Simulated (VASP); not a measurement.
## YbH3 in VASP: convergence with k mesh

Input of the first run (k mesh 2 × 2 × 2); the others differ in this setting and in those tied to it:

The input INCAR:

```
PREC = Accurate
ENCUT = 520
EDIFF = 1E-7
ISMEAR = 0
SIGMA = 0.02
LREAL = F
LASPH = T
NELM = 150
ALGO = Normal
ISIF = 2
LWAVE = F
LCHARG = F
ISPIN = 2
MAGMOM = 1 0 0 0
LORBIT = 11
LMAXMIX = 6
GGA = PS
NBANDS = 26
```

The input KPOINTS:

```
Automatic mesh
0
Gamma
  2 2 2
```

POSCAR

```
YbH3
1.0
    0.0000000000      2.6049710000      2.6049710000
    2.6049710000      0.0000000000      2.6049710000
    2.6049710000      2.6049710000      0.0000000000
Yb H
1 3
Direct
    0.0000000000      0.0000000000      0.0000000000
    0.5000000000      0.5000000000      0.5000000000
    0.2500000000      0.2500000000      0.2500000000
    0.7500000000      0.7500000000      0.7500000000
```

Potentials or basis: VASP PAW PBE potentials, release 64 (Yb, H).

Command:

```bash
$ cat potpaw_PBE.64/Yb/POTCAR potpaw_PBE.64/H/POTCAR > POTCAR
$ mpirun -np 1 vasp_std > vasp.out
```

The cell comes from a database or a generator and needn't be the stable form of this composition.

Hardware: 1 thread of AMD EPYC 7R43 64-Core Processor (Zen 3), with other jobs on the host.

**Question.** The values tried are 2 × 2 × 2, 3 × 3 × 3, 4 × 4 × 4, 5 × 5 × 5, 6 × 6 × 6, 8 × 8 × 8, 10 × 10 × 10, 12 × 12 × 12, 14 × 14 × 14, loosest first. From which on does the energy stay within 1 meV/atom of the tightest run that finished?

**Answer.** From 8 × 8 × 8 on.

```
      k mesh  energy less the tightest run, at zero smearing (meV/atom)  pressure (GPa)  largest site moment (μB)  SCF cycles  CPU time (s)  peak memory (GiB)
   2 × 2 × 2                                                     133.75           -0.68                      0.20          19            29               0.14
   3 × 3 × 3                                                     -39.77           -8.85                      0.25          22            46               0.15
   4 × 4 × 4                                                      -6.18           -9.21                      0.36          26            74               0.15
   5 × 5 × 5                                                       5.21           -9.33                      0.36          21            64               0.15
   6 × 6 × 6                                                       3.24           -9.12                      0.14          22            83               0.16
   8 × 8 × 8                                                      -0.59           -9.26                      0.12          22           150               0.18
10 × 10 × 10                                                       0.08           -9.13                      0.00          22           320               0.19
12 × 12 × 12                                                      -0.55           -9.36                      0.00          20           350               0.23
14 × 14 × 14                                                       0.00           -8.89                      0.08          25           870               0.26
```

Not settled before the last step: the pressure (to 0.1 GPa), the largest site moment (to 0.02 μB). Meshes of other sizes hit other points, so gaps and Fermi surfaces needn't settle smoothly. The tightest run that finished is the yardstick and may itself not be fully converged.

Caveat, for the tightest run too: the PAW data sets were made with another functional, which shifts forces and pressure a little; spin-orbit coupling is left out, which moves the levels of the heavy elements; without U or exact exchange the f levels are misplaced, which can close gaps and shift moments and volumes. The state reached can hang on the start; a lower one may exist.
